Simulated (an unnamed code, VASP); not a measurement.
RbCd3: VASP beside the unnamed code

File INCAR:

```
SYSTEM = RbCd3
PREC = Accurate
ENCUT = 520
EDIFF = 1E-6
ISMEAR = 0
SIGMA = 0.1
LREAL = .FALSE.
LASPH = .TRUE.
NELM = 100
ALGO = Normal
ISIF = 2
LWAVE = .FALSE.
LCHARG = .FALSE.
GGA = PS
NBANDS = 30
```

Contents of KPOINTS:

```
regular mesh
0
G
  4 4 4
  0 0 0
```

File POSCAR:

```
RbCd3
1.0
    0.0000000000      3.7080061036      3.7080061036
    3.7080061036      0.0000000000      3.7080061036
    3.7080061036      3.7080061036      0.0000000000
Rb Cd
1 3
Direct
    0.0000000000      0.0000000000      0.0000000000
    0.2500000000      0.2500000000      0.2500000000
    0.7500000000      0.7500000000      0.7500000000
    0.5000000000      0.5000000000      0.5000000000
```

Input for the unnamed code:

```yaml
crystal:
  lattice:
    - [0.0, 3.7080061036, 3.7080061036]
    - [3.7080061036, 0.0, 3.7080061036]
    - [3.7080061036, 3.7080061036, 0.0]
  atoms:
    - { symbol: Rb, position: [0.0, 0.0, 0.0] }
    - { symbol: Cd, position: [0.25, 0.25, 0.25] }
    - { symbol: Cd, position: [0.75, 0.75, 0.75] }
    - { symbol: Cd, position: [0.5, 0.5, 0.5] }
basis:
  ecutwfc: 420
kpoints:
  mp_grid: { grid: [4, 4, 4] }
hamiltonian:
  xc: pbesol
scf:
  occupations: { method: gaussian, width: 0.1 }
output:
  forces: true
  stress: true
  eigenvalues: true
```

Alike in both runs: task single point; functional PBEsol; k mesh 4 × 4 × 4; occupations gaussian, width 0.1 eV; no spin polarisation.

|  | VASP | unnamed code |
| --- | --- | --- |
| version | VASP 6.6.1 | unnamed code |
| potentials or method | VASP PAW PBE potentials, release 64 (Rb_sv, Cd) | scalar-relativistic, plane waves, PAW |
| plane-wave cutoff (eV) | 520 | 420 |
| valence electrons in the cell | 45 | 69 |

The unnamed code gave:

| Quantity | Value |
| --- | --- |
| gap on the k mesh at the Fermi level (eV) | none |
| pressure (GPa) | 2.5 |

Problem. Which values does VASP return?

Solution. gap on the k mesh at the Fermi level (eV): none; pressure (GPa): 2.7.

A gap of «none» marks a metal or a gap that the smearing closes. The two sets of potentials don't hold the same shells in valence.

Caveats: the k mesh is coarse (spacing up to 0.37 Å⁻¹), so the values aren't converged; the PAW data sets were made with another functional, which shifts forces and pressure a little (VASP).

Cost of the runs:

|  | VASP | unnamed code |
| --- | --- | --- |
| wall time | not given | 4.2 s |
| run on | 1 core | 1 thread |
| processor | Intel Xeon Platinum 8488C (Sapphire Rapids) | not recorded |
| launch command | `mpirun -np 1 vasp_std > vasp.out` | `dft run input.yaml --threads 1 --pin off --max-ram 1331MiB --backend cpu --events-out ev --progress --plain --runs-dir out` |

Each time is that of a single run on a shared host, so it is rough. A run may also have computed things that aren't shown. The unnamed code was a development build. These times show the scale of the cost.
